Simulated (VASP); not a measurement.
Set up this calculation in VASP 6.6.1, as the native input.

| Item | Value |
| --- | --- |
| Task | single point |
| Functional | PBE |
| Potentials or basis | VASP PAW PBE potentials, release 64 (Na_pv, O, S) |
| Cutoff | 520 eV |
| k mesh | 3 × 3 × 3 |
| Occupations | fermi-dirac, width 0.01 eV |
| Spin | no spin polarisation |
| Dipole correction | no |
| Further INCAR settings | LREAL = Auto; ALGO = Fast; EDIFF = 1e-07; NBANDS = 98 |

The structure of Na16S7O (a cell with a defect) lies in POSCAR:

```
Na16S7O
1.0
    0.0000000000      6.5470000000      6.5470000000
    6.5470000000      0.0000000000      6.5470000000
    6.5470000000      6.5470000000      0.0000000000
Na O S
16 1 7
Direct
    0.1179210926      0.1179210926      0.1179210926
    0.1179210926      0.1179210926      0.6462367223
    0.1179210926      0.6462367223      0.1179210926
    0.1207421975      0.6264192675      0.6264192675
    0.6462367223      0.1179210926      0.1179210926
    0.6264192675      0.1207421975      0.6264192675
    0.6264192675      0.6264192675      0.1207421975
    0.6264192675      0.6264192675      0.6264192675
    0.3735807325      0.3735807325      0.3735807325
    0.3735807325      0.3735807325      0.8792578025
    0.3735807325      0.8792578025      0.3735807325
    0.3537632777      0.8820789074      0.8820789074
    0.8792578025      0.3735807325      0.3735807325
    0.8820789074      0.3537632777      0.8820789074
    0.8820789074      0.8820789074      0.3537632777
    0.8820789074      0.8820789074      0.8820789074
    0.0000000000      0.0000000000      0.0000000000
    0.0000000000      0.0000000000      0.5000000000
    0.0000000000      0.5000000000      0.0000000000
    0.0000000000      0.5000000000      0.5000000000
    0.5000000000      0.0000000000      0.0000000000
    0.5000000000      0.0000000000      0.5000000000
    0.5000000000      0.5000000000      0.0000000000
    0.5000000000      0.5000000000      0.5000000000
```

The input as run:

INCAR

```
PREC     = Accurate       # precision mode
ENCUT    = 520            # plane-wave cutoff, eV
EDIFF    = 1E-7           # SCF threshold, eV
ISMEAR   = -1             # smearing method
SIGMA    = 0.01           # smearing width, eV
LREAL    = Auto         
LASPH    = True           # aspherical terms in the spheres
NELM     = 80             # most SCF steps
ALGO     = Fast           # electronic algorithm
ISIF     = 2              # what is computed and relaxed
LWAVE    = False          # write WAVECAR
LCHARG   = False          # write CHGCAR
GGA      = PE             # functional
NBANDS   = 98             # bands
```

KPOINTS

```
Automatic mesh
0
Gamma
  3 3 3
```

Potentials or basis: VASP PAW PBE potentials, release 64 (Na_pv, O, S).

Launch:

```bash
$ cat potpaw_PBE.64/Na_pv/POTCAR potpaw_PBE.64/O/POTCAR potpaw_PBE.64/S/POTCAR > POTCAR
$ mpirun -np 1 vasp_std > vasp.out
```

It gave:

| Item | Value |
| --- | --- |
| Pressure | -1.1 GPa |
| Largest force | 0.009 eV/Å |
| Band gap on the k mesh | 2.06 eV, direct |

It took 8.5 min on 1 thread of Intel(R) Xeon(R) Platinum 8559C (Emerald Rapids) (shared host), peak memory 0.77 GiB.
